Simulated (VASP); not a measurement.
# EuIr2 (Fd-3m) in VASP: further runs, part 2 of 2

VASP 6.6.1.

### 3 Single point, PBEsol, collinear spin, ferromagnetic start

This run uses another cell than the first one, of 17.06 Å³/atom.

Contents of INCAR:

```
PREC     = Accurate       # precision mode
ENCUT    = 520            # plane-wave cutoff, eV
EDIFF    = 1E-7           # SCF threshold, eV
ISMEAR   = -1             # smearing method
SIGMA    = 0.1            # smearing width, eV
LREAL    = F              # projectors in reciprocal space
LASPH    = T              # aspherical terms in the spheres
NELM     = 150            # most SCF steps
ALGO     = Normal         # electronic algorithm
ISIF     = 2              # what is computed and relaxed
LWAVE    = F              # write WAVECAR
LCHARG   = T              # write CHGCAR
ISPIN    = 2              # spin polarisation
MAGMOM   = 7 7 0 0 0 0    # initial moments
LORBIT   = 11             # projections on sites
LMAXMIX  = 6              # l up to which the mixer works
GGA      = PS             # functional
LELF     = T              # ELF
LVHAR    = T            
NBANDS   = 48             # bands
```

Contents of KPOINTS:

```
regular mesh
0
Gamma
  5 5 5
```

Contents of POSCAR:

```
EuIr2
1.0
    0.0000000000      3.7124376857      3.7124376857
    3.7124376857      0.0000000000      3.7124376857
    3.7124376857      3.7124376857      0.0000000000
Eu Ir
2 4
Direct
    0.7500000000      0.7500000000      0.7500000000
    0.5000000000      0.5000000000      0.5000000000
    0.1250000000      0.6250000000      0.1250000000
    0.1250000000      0.1250000000      0.6250000000
    0.6250000000      0.1250000000      0.1250000000
    0.1250000000      0.1250000000      0.1250000000
```

Potentials or basis: VASP PAW PBE potentials, release 64 (Eu, Ir).

The run is started by

```sh
cat potpaw_PBE.64/Eu/POTCAR potpaw_PBE.64/Ir/POTCAR > POTCAR
mpirun -np 1 vasp_std > vasp.out
```

OUTCAR:

```text
PREC = Accurate
   ENCUT = 520
   EDIFF = 1E-7
   ISMEAR = -1
   LREAL = F
   LASPH = T
   NELM = 150
   ISIF = 2
   ISPIN = 2
   LORBIT = 11
   GGA = PS

 ion  position               nearest neighbor table
   1  0.750  0.750  0.750-   3 3.08   4 3.08   5 3.08   3 3.08   5 3.08   6 3.08   4 3.08   5 3.08
                             6 3.08   3 3.08   4 3.08   6 3.08   2 3.22   2 3.22   2 3.22   2 3.22
   2  0.500  0.500  0.500-   3 3.08   4 3.08   6 3.08   4 3.08   5 3.08   6 3.08   3 3.08   5 3.08
                             6 3.08   3 3.08   4 3.08   5 3.08   1 3.22   1 3.22   1 3.22   1 3.22
   3  0.125  0.625  0.125-   6 2.63   4 2.63   4 2.63   5 2.63   6 2.63   5 2.63   1 3.08   1 3.08
                             2 3.08   1 3.08   2 3.08   2 3.08
   4  0.125  0.125  0.625-   6 2.63   3 2.63   5 2.63   6 2.63   3 2.63   5 2.63   1 3.08   2 3.08
                             2 3.08   1 3.08   2 3.08   1 3.08
   5  0.625  0.125  0.125-   6 2.63   4 2.63   3 2.63   3 2.63   4 2.63   6 2.63   1 3.08   2 3.08
                             1 3.08   2 3.08   1 3.08   2 3.08
   6  0.125  0.125  0.125-   3 2.63   4 2.63   5 2.63   4 2.63   3 2.63   5 2.63   2 3.08   1 3.08
                             2 3.08   1 3.08   2 3.08   1 3.08

  LATTYP: Found a face centered cubic cell.
 ALAT       =     7.4248753714

  Lattice vectors:

 A1 = (   0.0000000000,   3.7124376857,   3.7124376857)
 A2 = (   3.7124376857,   0.0000000000,   3.7124376857)
 A3 = (   3.7124376857,   3.7124376857,   0.0000000000)

Analysis of symmetry for initial positions (statically):
=====================================================================
 Subroutine PRICEL returns:
 Original cell was already a primitive cell.

 Routine SETGRP: Setting up the symmetry group for a
 face centered cubic supercell.

 Subroutine GETGRP returns: Found 48 space group operations
 (whereof 24 operations were pure point group operations)
 out of a pool of 48 trial point group operations.

The static configuration has the point symmetry T_d .
 The point group associated with its full space group is O_h .
[... 186 lines left out ...]
      5     -12.8546      1.00000
      6     -12.1732      1.00000
[... 489 lines left out ...]
     46       9.0020      0.00000
     47      10.0190      0.00000
 Fermi energy:         7.2130341720

 spin component 2

 k-point     1 :       0.0000    0.0000    0.0000
  band No.  band energies     occupation
      1     -30.9216      1.00000
      2     -30.6415      1.00000
      3     -10.8324      1.00000
      4     -10.8324      1.00000
      5     -10.8324      1.00000
      6     -10.0448      1.00000
[... 489 lines left out ...]
     46      11.4964      0.00000
     47      11.6216      0.00000
 [bands above 47 left out]

------------------------ aborting loop because EDIFF is reached ----------------------------------------

  FORCE on cell =-STRESS in cart. coord.  units (eV):
  Direction    XX          YY          ZZ          XY          YZ          ZX
  --------------------------------------------------------------------------------------
  -------------------------------------------------------------------------------------
  Total        7.2867698      7.2867698      7.2867698      0.0000000      0.0000000      0.0000000
  in kB      114.0875145    114.0875145    114.0875145      0.0000000      0.0000000      0.0000000
  external PRESSURE =     114.0875145 kB  Pullay stress =       0.0000000 kB

 VOLUME and BASIS-vectors are now :
 -----------------------------------------------------------------------------
  energy-cutoff  :      520.00
  volume of cell :      102.33
      direct lattice vectors                 reciprocal lattice vectors
     0.000000000  3.712437686  3.712437686    -0.134682395  0.134682395  0.134682395
     3.712437686  0.000000000  3.712437686     0.134682395 -0.134682395  0.134682395
     3.712437686  3.712437686  0.000000000     0.134682395  0.134682395 -0.134682395

 POSITION                                       TOTAL-FORCE (eV/Angst)
 -----------------------------------------------------------------------------------
      5.56866      5.56866      5.56866         0.000000      0.000000      0.000000
      3.71244      3.71244      3.71244        -0.000000     -0.000000     -0.000000
      2.78433      0.92811      2.78433        -0.000000      0.000000     -0.000000
      2.78433      2.78433      0.92811        -0.000000      0.000000     -0.000000
      0.92811      2.78433      2.78433        -0.000000      0.000000     -0.000000
      0.92811      0.92811      0.92811        -0.000000      0.000000     -0.000000
 -----------------------------------------------------------------------------------
    total drift:                               -0.000000     -0.000000      0.000000

  FREE ENERGIE OF THE ION-ELECTRON SYSTEM (eV)
  ---------------------------------------------------
  free  energy   TOTEN  =       -66.0274175013 eV

  energy  without entropy=      -65.6886599756  energy(sigma->0) =      -65.85803874

 total charge

# of ion       s       p       d       f       tot
--------------------------------------------------
    1        2.065   5.717   0.618   6.411  14.810
    2        2.065   5.717   0.618   6.411  14.810
    3        0.773   0.635   7.092   0.000   8.500
    4        0.773   0.635   7.092   0.000   8.500
    5        0.773   0.635   7.092   0.000   8.500
    6        0.773   0.635   7.092   0.000   8.500
--------------------------------------------------
tot          7.221  13.974  29.604  12.821  63.619

 magnetization (x)

# of ion       s       p       d       f       tot
--------------------------------------------------
    1        0.001  -0.076   0.123   6.310   6.358
    2        0.001  -0.076   0.123   6.310   6.358
    3       -0.009   0.019  -0.214   0.000  -0.203
    4       -0.009   0.019  -0.214   0.000  -0.203
    5       -0.009   0.019  -0.214   0.000  -0.203
    6       -0.009   0.019  -0.214   0.000  -0.203
--------------------------------------------------
tot         -0.034  -0.075  -0.608  12.619  11.903
```

OSZICAR:

```text
N       E                     dE             d eps       ncg     rms          rms(c)
DAV:   1     0.570868868092E+03    0.57087E+03   -0.25997E+04  2992   0.641E+03
[... 32 lines left out ...]
DAV:  34    -0.660274168584E+02    0.46126E-05   -0.35917E-06  2984   0.311E-02    0.349E-01
DAV:  35    -0.660274033602E+02    0.13498E-04   -0.17337E-05  3344   0.636E-02    0.398E-01
DAV:  36    -0.660274197881E+02   -0.16428E-04   -0.13353E-05  3384   0.811E-02    0.397E-01
DAV:  37    -0.660274182960E+02    0.14921E-05   -0.56795E-06  3568   0.414E-02    0.280E-01
DAV:  38    -0.660274176952E+02    0.60075E-06   -0.22198E-06  3288   0.857E-03    0.149E-01
DAV:  39    -0.660274175104E+02    0.18477E-06   -0.28355E-07  2184   0.625E-03    0.111E-01
DAV:  40    -0.660274175013E+02    0.91559E-08   -0.72232E-08  1744   0.453E-03
   1 F= -.66027418E+02 E0= -.65858039E+02  d E =-.338758E+00  mag=    12.5455
```

Run time: 14 min. Hardware: 1 thread of Oxide Virtual Turin-like, shared host; peak memory 0.31 GiB.

What came out:

| Quantity | Value |
| --- | --- |
| Free energy | -66.0274 eV |
| Pressure | 11.4 GPa |
| Net moment | 12.55 μB per cell |
| Site moments | Eu +6.36; Ir -0.20 μB |
| Valence electrons inside the program's atomic spheres | Eu 14.81; Ir 8.50 |

Caveat: the cell stands under pressure; the PAW data sets were made with another functional, which shifts forces and pressure a little; spin-orbit coupling is left out, which moves the levels of the heavy elements; semilocal functionals describe open f shells poorly, which spoils levels, moments and volumes.

### 4 Single point, PBEsol, collinear spin, ferromagnetic start

This run uses another cell than the first one, of 17.80 Å³/atom.

Contents of INCAR:

```
ALGO = Normal
EDIFF = 1E-7
ENCUT = 520
GGA = PS
ISIF = 2
ISMEAR = -1
ISPIN = 2
LASPH = T
LCHARG = T
LELF = T
LMAXMIX = 6
LORBIT = 11
LREAL = F
LVHAR = T
LWAVE = F
MAGMOM = 7 7 0 0 0 0
NBANDS = 48
NELM = 150
PREC = Accurate
SIGMA = 0.1
```

Contents of KPOINTS:

```
k-points
0
Gamma
  5 5 5
```

Changes to POSCAR since step 3:

```diff
@@ -2,5 +2,5 @@
 1.0
-    0.0000000000      3.7124376857      3.7124376857
-    3.7124376857      0.0000000000      3.7124376857
-    3.7124376857      3.7124376857      0.0000000000
+    0.0000000000      3.7654796761      3.7654796761
+    3.7654796761      0.0000000000      3.7654796761
+    3.7654796761      3.7654796761      0.0000000000
 Eu Ir
```

Potentials or basis: VASP PAW PBE potentials, release 64 (Eu, Ir).

The run is started by

```sh
cat potpaw_PBE.64/Eu/POTCAR potpaw_PBE.64/Ir/POTCAR > POTCAR
mpirun -np 1 vasp_std > vasp.out
```

OUTCAR:

```text
EDIFF = 1E-7
   ENCUT = 520
   GGA = PS
   ISIF = 2
   ISMEAR = -1
   ISPIN = 2
   LASPH = T
   LORBIT = 11
   LREAL = F
   NELM = 150
   PREC = Accurate

 ion  position               nearest neighbor table
   1  0.750  0.750  0.750-   3 3.12   4 3.12   5 3.12   3 3.12   5 3.12   6 3.12   4 3.12   5 3.12
                             6 3.12   3 3.12   4 3.12   6 3.12   2 3.26   2 3.26   2 3.26   2 3.26
   2  0.500  0.500  0.500-   3 3.12   4 3.12   6 3.12   4 3.12   5 3.12   6 3.12   3 3.12   5 3.12
                             6 3.12   3 3.12   4 3.12   5 3.12   1 3.26   1 3.26   1 3.26   1 3.26
   3  0.125  0.625  0.125-   6 2.66   4 2.66   4 2.66   5 2.66   6 2.66   5 2.66   1 3.12   1 3.12
                             2 3.12   1 3.12   2 3.12   2 3.12
   4  0.125  0.125  0.625-   6 2.66   3 2.66   5 2.66   6 2.66   3 2.66   5 2.66   1 3.12   2 3.12
                             2 3.12   1 3.12   2 3.12   1 3.12
   5  0.625  0.125  0.125-   6 2.66   4 2.66   3 2.66   3 2.66   4 2.66   6 2.66   1 3.12   2 3.12
                             1 3.12   2 3.12   1 3.12   2 3.12
   6  0.125  0.125  0.125-   3 2.66   4 2.66   5 2.66   4 2.66   3 2.66   5 2.66   2 3.12   1 3.12
                             2 3.12   1 3.12   2 3.12   1 3.12

  LATTYP: Found a face centered cubic cell.
 ALAT       =     7.5309593522
[... 1214 lines left out ...]

 VOLUME and BASIS-vectors are now :
 -----------------------------------------------------------------------------
  energy-cutoff  :      520.00
  volume of cell :      106.78
      direct lattice vectors                 reciprocal lattice vectors
     0.000000000  3.765479676  3.765479676    -0.132785207  0.132785207  0.132785207
     3.765479676  0.000000000  3.765479676     0.132785207 -0.132785207  0.132785207
     3.765479676  3.765479676  0.000000000     0.132785207  0.132785207 -0.132785207

 POSITION                                       TOTAL-FORCE (eV/Angst)
 -----------------------------------------------------------------------------------
      5.64822      5.64822      5.64822        -0.000000     -0.000000     -0.000000
      3.76548      3.76548      3.76548         0.000000      0.000000      0.000000
      2.82411      0.94137      2.82411        -0.000000      0.000000     -0.000000
      2.82411      2.82411      0.94137        -0.000000      0.000000     -0.000000
      0.94137      2.82411      2.82411        -0.000000      0.000000     -0.000000
      0.94137      0.94137      0.94137        -0.000000      0.000000     -0.000000
 -----------------------------------------------------------------------------------
    total drift:                               -0.000000     -0.000000      0.000000

  FREE ENERGIE OF THE ION-ELECTRON SYSTEM (eV)
  ---------------------------------------------------
  free  energy   TOTEN  =       -66.2074450801 eV

  energy  without entropy=      -65.8558550102  energy(sigma->0) =      -66.03165005

 total charge

# of ion       s       p       d       f       tot
--------------------------------------------------
    1        2.061   5.713   0.570   6.417  14.761
    2        2.061   5.713   0.570   6.417  14.761
    3        0.749   0.591   7.039   0.000   8.379
    4        0.749   0.591   7.039   0.000   8.379
    5        0.749   0.591   7.039   0.000   8.379
    6        0.749   0.591   7.039   0.000   8.379
--------------------------------------------------
tot          7.118  13.788  29.298  12.834  63.038

 magnetization (x)

# of ion       s       p       d       f       tot
--------------------------------------------------
    1       -0.000  -0.079   0.118   6.329   6.368
    2       -0.000  -0.079   0.118   6.329   6.368
    3       -0.009   0.019  -0.217   0.000  -0.207
    4       -0.009   0.019  -0.217   0.000  -0.207
    5       -0.009   0.019  -0.217   0.000  -0.207
    6       -0.009   0.019  -0.217   0.000  -0.207
--------------------------------------------------
tot         -0.036  -0.082  -0.632  12.658  11.909
```

stdout:

```text
POSCAR found type information on POSCAR EuIr
 POSCAR found :  2 types and       6 ions
 scaLAPACK will be used
 -----------------------------------------------------------------------------
|                                                                             |
|                                                                             |
|     You enforced a specific xc type in the INCAR file but a different       |
|     I HOPE YOU KNOW WHAT YOU ARE DOING!                                     |
|                                                                             |
 -----------------------------------------------------------------------------

 LDA part: xc-table for (Slater+PW92), standard interpolation
 POSCAR, INCAR and KPOINTS ok, starting setup
 FFT: planning ... GRIDC
 FFT: planning ... GRID_SOFT
 FFT: planning ... GRID
 WAVECAR not read
 entering main loop
```

Run time: 13 min. Hardware: 1 thread of Oxide Virtual Turin-like, shared host; peak memory 0.3 GiB.

Results:

| Property | Result |
| --- | --- |
| Free energy | -66.2074 eV |
| Pressure | 1.8 GPa |
| Net moment | 12.57 μB per cell |
| Site moments | Eu +6.37; Ir -0.21 μB |
| Valence electrons inside the program's atomic spheres | Eu 14.76; Ir 8.38 |

Caveat: the PAW data sets were made with another functional, which shifts forces and pressure a little; spin-orbit coupling is left out, which moves the levels of the heavy elements; semilocal functionals describe open f shells poorly, which spoils levels, moments and volumes.

### 5 Summary

```csv
cell,gap on the mesh (eV),pressure (GPa),moment (μB)
"a = 5.173 Å, angles 60.0°, 6 atoms",none,23.5,12.52
"a = 5.250 Å, angles 60.0°, 6 atoms",none,11.4,12.55
"a = 5.325 Å, angles 60.0°, 6 atoms",none,1.8,12.57
```

Alike in all rows: task single point; level PBEsol; potentials or basis VASP PAW PBE potentials, release 64 (Eu, Ir); spin collinear, ferromagnetic start; k mesh 5 × 5 × 5; cutoff (eV) 520; smearing fermi-dirac 0.1 eV.

Caveats: the PAW data sets were made with another functional, which shifts forces and pressure a little; spin-orbit coupling is left out, which moves the levels of the heavy elements; semilocal functionals describe open f shells poorly, which spoils levels, moments and volumes; the cell stands under pressure (at least some runs).

Total energies depend on the potentials used, so only differences within one code and one set of settings carry meaning.
